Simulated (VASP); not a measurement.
# Cs₂AgBiBr₆: convergence, relaxation of the atoms

Cs₂AgBiBr₆, P1 (no. 1), 10 atoms in the cell. PBE, relaxation of the atoms; PAW potentials Bi_d, Cs_sv, Ag, Br (PBE set). VASP 6.6.1.

Wanted: energy within 1 meV/atom; two shortest distances of each atom within 0.01 Å.

POSCAR:
```
Cs2AgBiBr6
1.0
    0.0000000000      5.6161000000      5.6161000000
    5.6161000000      0.0000000000      5.6161000000
    5.6161000000      5.6161000000      0.0000000000
Bi Cs Ag Br
1 2 1 6
Direct
   -0.0006230000      0.0022680000      0.0088160000
    0.7607780000      0.7422970000      0.7484480000
    0.2535480000      0.2485180000      0.2516780000
    0.4961360000      0.5081770000      0.5022720000
    0.7444170000      0.7461040000      0.2516310000
    0.2397000000      0.2553610000      0.7588470000
    0.7471390000      0.2505300000      0.2477450000
    0.7597440000      0.2502440000      0.7531770000
    0.2489460000      0.7464670000      0.7258080000
    0.2502150000      0.7500350000      0.2515780000
```

The series start from Force threshold EDIFFG (eV/Å): -0.02; Electronic threshold EDIFF (eV): 1e-6; Relaxation method: conjugate gradient, POTIM 0.5; Mixing and least electronic steps: default. Each series keeps the choices made before it, and each single choice may use up half of a tolerance.

## Force threshold EDIFFG (eV/Å)

| Force threshold EDIFFG (eV/Å) | Energy less reference (meV/atom) | Two shortest distances of each atom, largest deviation (Å) | Time (s) |
|---|---|---|---|
| -0.1 | 2.6 | 0.207 | 129 |
| -0.05 | 1.9 | 0.245 | 236 |
| -0.03 | 1.9 | 0.244 | 245 |
| -0.02 | 1.9 | 0.244 | 231 |
| -0.01 | 0.2 | 0.042 | 743 |
| -0.005 | 0.0 | 0.004 | 1442 |
| -0.002 (reference) | 0.0 | 0.000 | 1370 |

Chosen: -0.005, the loosest value from which every tighter one stays within half of the tolerance.

## Electronic threshold EDIFF (eV)

| Electronic threshold EDIFF (eV) | Energy less reference (meV/atom) | Two shortest distances of each atom, largest deviation (Å) | Time (s) |
|---|---|---|---|
| 0.001 | 1.8 | 0.228 | 539 |
| 0.0001 | 0.2 | 0.021 | 912 |
| 1e-5 | 0.1 | 0.035 | 1237 |
| 1e-6 | 0.0 | 0.014 | 1442 |
| 1e-7 (reference) | 0.0 | 0.000 | 1299 |

Chosen: 1e-7; the next looser run already misses, so convergence isn't shown beyond this value.

## All choices together

| Input | Energy less reference (meV/atom) | Two shortest distances of each atom, largest deviation (Å) | Time (s) |
|---|---|---|---|
| program defaults (naive) | 1.9 | 0.236 | 152 |
| chosen settings | 0.0 | 0.004 | 1299 |
| reference settings throughout | 0.0 | 0.000 | 1323 |

The chosen settings stay within the tolerance of the reference run, but the reference itself isn't shown to be converged in: Electronic threshold EDIFF (eV).

## The input

INCAR:
```
SYSTEM = Cs2AgBiBr6
PREC = Normal ; ENCUT = 300
EDIFF = 1E-7 ; ISMEAR = 0
SIGMA = 0.05 ; LREAL = .False.
LASPH = .True. ; NELM = 100
ALGO = Normal ; LWAVE = .False.
LCHARG = .False. ; IBRION = 2
NSW = 150 ; ISIF = 2
EDIFFG = -0.005 ; POTIM = 0.5
KPAR = 8
```

KPOINTS:
```
k-points
0
Gamma
  3 3 3
```

Commands:
```
cat potpaw_PBE.64/Bi_d/POTCAR potpaw_PBE.64/Cs_sv/POTCAR potpaw_PBE.64/Ag/POTCAR potpaw_PBE.64/Br/POTCAR > POTCAR
mpirun -np 8 vasp_std > vasp.out
```

The chosen input took VASP 6.6.1 1299 s on 8 cores (Intel Xeon Platinum 8259CL @ 2.50GHz (Skylake/Cascade Lake)), a shared host.

## An input that fails: ionic step far too long

VASP's message: internal error in: us.F  at line: 1398 internal ERROR SETYLM_AUG: -68 -14 70 70 -69 1 -15 If you are not a developer, you should not encounter this problem. Please submit a bug report.

Changed tags against the starting input:
```
- NELM = 100
- IBRION = 2
- NSW = 150
- POTIM = 0.5
+ NELM = 60
+ IBRION = 3
+ NSW = 30
+ POTIM = 5.0
+ SMASS = 0.4
```
